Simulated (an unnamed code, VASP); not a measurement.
# Cross-check of Ba2TeSe between VASP and the unnamed code, part 2 of 2

Wanted: the spread between two codes on one cell, functional and k mesh. The cell is invented: As first built, before any earlier steps moved the atoms: it takes the TePb2Se structure with some of its atoms replaced by other elements, volume scaled by an estimate. It may not be a known or stable phase. The cell comes out of the VASP series on this material, whose earlier steps may have relaxed, scaled or displaced it; both programs get it as it stands.

VASP 6.6.1 and the unnamed code.

So far: The structure; VASP: relaxation of cell and atoms, RPBE.

## Step 3: unnamed code: relaxation of cell and atoms, RPBE

Level of this step: the unnamed code beside VASP: Kohn-Sham DFT, plane waves, RPBE (unnamed code).

The unnamed code runs on its default PAW (the set named soft_2) files.

The same cell, functional, mesh and smearing now go to the unnamed code, which takes its cutoff from its data sets.

The input, input.yaml:

```yaml
crystal:
  lattice:
    - [2.4666814261, 1.4241387789, 8.0739036633]
    - [-2.4666814261, 1.4241387789, 8.0739036633]
    - [0.0, -2.8482775577, 8.0739036633]
  atoms:
    - { symbol: Ba, position: [0.7453289299, 0.7453289299, 0.7453289299] }
    - { symbol: Ba, position: [0.2546710701, 0.2546710701, 0.2546710701] }
    - { symbol: Te, position: [0.5, 0.5, 0.5] }
    - { symbol: Se, position: [0.0, 0.0, 0.0] }
hamiltonian:
  xc: rpbe
  pseudopotentials: { kind: paw }
kpoints:
  mp_grid: { grid: [5, 5, 5] }
scf:
  occupations: { method: gaussian, width: 0.05 }
relax:
  f_tol: 0.01
  max_steps: 60
  cell: { stress_tol: 0.05 }
output:
  forces: true
  stress: true
  write_density: true
  write_potential: true
  elf: true
  volumetric_format: npy
```

Started as:

```sh
> dft run input.yaml --threads 4 --pin off --max-ram 9216MiB --backend cpu --events-out ev --progress --plain --runs-dir out
```

Numbers of over 12 decimals in the logs are rounded to 6 here.

Output:

```text
basis.fft_grid_basis auto: the FFT boxes are laid along the combinations [[1, -1, 0], [0, 1, 0], [0, -1, 1]] of the cell's own vectors, 4.933, 8.562 and 4.933 Å long. The dense box has 36×60×36 points. Along the cell's own vectors, as sized, it would have 60×60×60, 2.78 times as many. Of the 12 symmetry operations that the crystal satisfies within crystal.symmetry.tolerance (time reversal apart; of a slab, those that [...]
Engine: dft, aarch64-unknown-linux-gnu
Pseudopotentials: kind: paw
Pseudopotential: Ba, paw, valence charge 10, recommended cutoff 420 eV (normal), Ba.paw
Pseudopotential: Te, paw, valence charge 16, recommended cutoff 420 eV (normal), Te.paw
Pseudopotential: Se, paw, valence charge 16, recommended cutoff 420 eV (normal), Se.paw
Functional definition: RPBE
  parameter kappa = 0.804
  parameter beta = 0.066725
  exchange = rpbe_x(kappa = kappa, mu = beta*pi^2/3)
  correlation = pbe_c(beta = beta)
Crystal: 4 atoms, lattice volume = 170.177 Å³
Basis set: ecut = 420 eV, 3345 PW (Γ), FFT grids on a1−a2, a2, −a2+a3, exchange–correlation on 72×120×72 points (8 copies of the dense FFT grid, shifted against one another)
Bands: 32, of which v1, the nominal top of the filled ones, is band 26 counted from 1 (25 counted from 0)
Symmetry: 12 space group operations
Space group: R-3m (ITA 166), of the structure as read, at distance tolerance 5.5e-5 Å
k-points: 19 of 125
Non-local potential: Ba, projectors of the file, l = 0: 3, l = 1: 2, l = 2: 2, l = 3: 2
Non-local potential: Te, projectors of the file, l = 0: 2, l = 1: 2, l = 2: 2, l = 3: 2
Non-local potential: Se, projectors of the file, l = 0: 2, l = 1: 2, l = 2: 3, l = 3: 1
PAW form: soft (Blöchl's): semilocal exchange-correlation on the pseudo side does not see the compensation charge
PAW frozen core: Ba, regenerated for the run's functional, and the local potential with it (the file was generated under x = pbe(κ = 0.804, μ = 0.219515), c = pbe(β = 0.066725))
PAW frozen core: Te, regenerated for the run's functional, and the local potential with it (the file was generated under x = pbe(κ = 0.804, μ = 0.219515), c = pbe(β = 0.066725))
PAW frozen core: Se, regenerated for the run's functional, and the local potential with it (the file was generated under x = pbe(κ = 0.804, μ = 0.219515), c = pbe(β = 0.066725))
PAW one-centre angular grid: Ba, 194 points (default); XC on 64 Gauss nodes
PAW one-centre angular grid: Te, 590 points (default); XC on 64 Gauss nodes
PAW one-centre angular grid: Se, 590 points (default); XC on 64 Gauss nodes
Initial density: superposition of atomic densities (neutral atoms: chi_scale 0, normalization atom), corrected by the library's trained network
Initial wavefunctions: pseudopotential atomic-orbital guess
Functional: x = rpbe, c = pbe(β = 0.066725)
SCF iter   1: F=—  HF=-24390.109114 eV  |F-HF|=—  |Δ(HF+E_count)|=         —  Δρ=1.31e-3  dr2=3.07e-3  ethr=1.77e-3  ⟨swp⟩=10.2  Hψ=3211  notcnv=0
preconditioner: auto → Resta (q_TF=auto, 2.239 Å⁻¹)  ε∞=2.8  [insulator: Δε(μ)=2.023 eV  Ē_g=11.138 eV  σ=0.050 eV  W_gap=1.00  n_scr=28 (ndim 8)  ℏωp=15.1 eV  f_vac=0.026  D(μ)=0.00/eV (n_scr^D=0)  ε∞_Penn≈2.8]
SCF iter   2: F=—  HF=-24390.109783 eV  |F-HF|=—  |Δ(HF+E_count)|=   6.69e-4  Δρ=8.17e-4  dr2=1.01e-3  ethr=5.89e-6  ⟨swp⟩=2.4  Hψ=1280  notcnv=0  defer=6
SCF iter   3: F=—  HF=-24390.110474 eV  |F-HF|=—  |Δ(HF+E_count)|=   6.91e-4  Δρ=2.81e-4  dr2=2.49e-4  ethr=1.94e-6  ⟨swp⟩=2.7  Hψ=1106  notcnv=0  defer=6
SCF iter   4: F=—  HF=-24390.110579 eV  |F-HF|=—  |Δ(HF+E_count)|=   1.05e-4  Δρ=7.95e-5  dr2=1.86e-5  ethr=4.79e-7  ⟨swp⟩=2.0  Hψ=1071  notcnv=0  defer=6
SCF iter   5: F=—  HF=-24390.110604 eV  |F-HF|=—  |Δ(HF+E_count)|=   2.48e-5  Δρ=3.89e-5  dr2=3.60e-6  ethr=3.58e-8  ⟨swp⟩=2.0  Hψ=1071  notcnv=0  defer=6
SCF iter   6: F=—  HF=-24390.110614 eV  |F-HF|=—  |Δ(HF+E_count)|=   1.03e-5  Δρ=1.14e-5  dr2=3.21e-7  ethr=6.92e-9  ⟨swp⟩=2.0  Hψ=1071  notcnv=0  defer=6
SCF iter   7: F=-24390.110615 eV  HF=-24390.110615 eV  |F-HF|=4.58e-8  |Δ(HF+E_count)|=   1.20e-6  Δρ=2.79e-6  dr2=1.72e-8  ethr=1.92e-10  ⟨swp⟩=10.6  Hψ=4719  notcnv=0
SCF 1 converged in 7 iterations: F = -24390.110615 eV  dr2 = 1.72e-8
  greatest PAW one-centre occupation: 1.000 electrons in one spin orbital (limit 2), on the Se atom at site 3 (counted from 0), in its partial waves of l = 2
relax step   1: F+E_penalty+E_count = -24390.11061534 eV  Δ(F+E_penalty+E_count) = +0.000e0 eV  max|allowed force component| = 1.027e-2 eV/Å  Δτ_max = 0.0000 Å  P = -0.296 GPa  Ω = 170.177 Å³  (7 SCF iters, dr2 threshold 1.00e-7 eV, accepted)
[...]
relax step   2: F+E_penalty+E_count = -24390.11236442 eV  Δ(F+E_penalty+E_count) = -1.749e-3 eV  max|allowed force component| = 1.330e-2 eV/Å  Δτ_max = 0.0030 Å  P = -0.013 GPa  Ω = 168.454 Å³  energy of the carried Pulay correction = +5.427e-5 eV  (6 SCF iters, dr2 threshold 2.40e-7 eV, accepted)
[...]
relax step   3: F+E_penalty+E_count = -24390.11235592 eV  Δ(F+E_penalty+E_count) = +8.501e-6 eV  max|allowed force component| = 1.682e-2 eV/Å  Δτ_max = 0.0049 Å  P = +0.010 GPa  Ω = 168.286 Å³  energy of the carried Pulay correction = +5.959e-5 eV  (6 SCF iters, dr2 threshold 1.11e-8 eV, rejected (line search))
[...]
relax step   4: F+E_penalty+E_count = -24390.11240130 eV  Δ(F+E_penalty+E_count) = -3.688e-5 eV  max|allowed force component| = 3.782e-5 eV/Å  Δτ_max = 0.0022 Å  P = +0.000 GPa  Ω = 168.359 Å³  energy of the carried Pulay correction = +5.726e-5 eV  (8 SCF iters, accepted)
[...]
relax step   5: F+E_penalty+E_count = -24390.11233951 eV  Δ(F+E_penalty+E_count) = +6.179e-5 eV  max|allowed force component| = 4.256e-5 eV/Å  Δτ_max = 0.0000 Å  P = +0.000 GPa  Ω = 168.359 Å³  stress off target by 1.38e-3 GPa  SCF on the basis re-selected at this cell (its energy is not comparable with the rows above)  (5 SCF iters)
basis re-selected at this cell: Δ(F+E_penalty+E_count) = +6.179e-5 eV, ΔP = +0.000 GPa vs the last step (what re-selecting the basis moved, of the pressure what is left beyond the Pulay correction that the steps carried, after the strain that the cell walked since its last selection, with what the two solves' SCF thresholds leave and, on support functions, any second-order correction that the steps lacked; it is no m [...]
SCF converged after 5 iterations
Free energy (F): -24390.112340 eV
Harris-Foulkes:  -24390.112340 eV  (|F-HF|=7.28e-12)
Internal energy: -24390.112340 eV  (E = F + TS)
E sigma→0 (E₀):  -24390.112340 eV
Fermi energy:    6.971874 eV
--- Per-component energies (eV) ---
  E_band       = -798.338995
  E_kinetic    = 635.466860
  E_local      = -5081.127192  (includes V_loc(G=0)·N_el)
  E_nonlocal   = -796.389843
  E_hartree    = 2573.985818
  E_xc         = -567.266417
  E_vxc        = -474.940586  (∫ρ·V_xc dr)
  E_paw        = -17058.134336  (= ΣΔE_a)
  E_vpaw       = -229.319176  (= ΣTr[D̂ρ^β])
  E_aug_tail   = -0.000721  (compensation charges beyond the density's cutoff)
  E_ewald      = -4096.233031
  E_core_change = -0.413478  (= ΣΔE_core)
  E_smearing   = -0.000000  (= −TS)
  E_closure    = -0.000000  (closes the sum)
  Σ components = -24390.112340   (vs F -24390.112340, Δ=0.00e0)
--- Forces (eV/Å), atoms counted from 1 ---
  atom   1  Ba    -0.00000000    -0.00000000    -0.00004256
  atom   2  Ba     0.00000000     0.00000000     0.00004256
  atom   3  Te     0.00000000     0.00000000     0.00000000
  atom   4  Se     0.00000000     0.00000000    -0.00000000
  max |Σ_I F_I| component: 1.89e-28 eV/Å
--- Stress (GPa, compression-positive) ---
       -0.000394       0.000000      -0.000000
        0.000000      -0.000394       0.000000
       -0.000000       0.000000       0.001383
  P = ⅓ Tr σ = 0.0002 GPa (0.002 kbar)
--- Band table (eV; the first three rows and the last of 19) ---
  k-point 0: bands = [... 22 lower, 4.8678, 5.8513, 5.9703, 5.9703, 8.7854, 9.2520, 9.2586, 9.2586, ... 2 higher]
  k-point 1: bands = [... 22 lower, 4.9291, 5.2028, 5.5963, 5.7630, 8.9806, 9.4312, 9.8858, 9.8870, ... 2 higher]
  k-point 2: bands = [... 22 lower, 5.0102, 5.0390, 5.2094, 5.5097, 8.8030, 9.2116, 10.5587, 10.8206, ... 2 higher]
  k-point 18: bands = [... 22 lower, 4.9699, 5.4158, 5.5333, 5.6936, 8.5784, 9.5525, 9.8277, 9.9465, ... 2 higher]
--- Relaxed structure (4 steps of the walk, 3 accepted, 1 SCFs on fresh bases) ---
  F+E_penalty+E_count = -24390.11233951 eV   max|allowed force component| = 4.256e-5 eV/Å   (the final SCF, on the basis selected at the relaxed cell)
  cell:  # Å, volume = 168.3592 Å³
    - [2.456581, 1.418308, 8.053491]
    - [-2.456581, 1.418308, 8.053491]
    - [0, -2.836615, 8.053491]
  atoms:
    - { symbol: Ba, position: [0.745365, 0.745365, 0.745365] }
    - { symbol: Ba, position: [0.254635, 0.254635, 0.254635] }
    - { symbol: Te, position: [0.500000, 0.500000, 0.500000] }
    - { symbol: Se, position: [0, 0, 0] }
```

Run time: 7.2 s. Hardware: 4 threads of Arm Neoverse V2, shared host; peak memory 0.59 GiB.

## Step 4: Differences

Known differences besides the PAW data sets themselves: both relaxations stop at a tolerance, which leaves soft axes loose, and VASP keeps its plane-wave basis; the data sets hold 52 valence electrons in the unnamed code (default PAW (the set named soft_2) files) and 32 in VASP; the cutoff is 420 eV in the unnamed code and 400 eV in VASP; the unnamed code makes its cores anew for this functional, VASP keeps those of its PBE data sets; VASP leaves aspherical gradient terms in its spheres out (LASPH is not set), the unnamed code keeps them; the unnamed code adds a Pulay correction to the stress that steers its cell, VASP none. Total energies have different zeros and are not compared.

Compared:

| quantity | unnamed code | VASP | difference |
| --- | --- | --- | --- |
| volume (Å³) | 168.36 | 170.15 | -1.05 % |
| edge a after relaxation, in the typed setting (Å) | 8.538 | 8.564 | -0.30 % |

The walks stopped with 0.00 GPa left in the unnamed code and 0.00 GPa in VASP; each walk ends within a tolerance, so the volume difference is uncertain by about these residues over the bulk modulus, most in soft cells.

## Step 5: Summary of results

```json
{
  "difference in volume (relaxation of cell and atoms, RPBE)": "-1.1 %"
}
```

**Reading.** The difference in volume is -1.1 % (relaxation of cell and atoms, RPBE), within the 1.2 % picked in this series as the mark of a large difference, as far as the stopping tolerances let one tell. Differences of this kind measure data sets and numerical settings, not the functional's error against experiment.

[Lines on the potential files, build, host, timing and source positions are cut from VASP's logs without a mark.]

[Logs are printed without paths, hosts, clocks, repeated set-up lines and the standing remarks that a program may print on its own settings, such as how far it seeks lower states.]

[Hosts, paths, dates, database ids (printed as entryN), source tags and the programs' standing remarks are cut or masked in the printed files.]
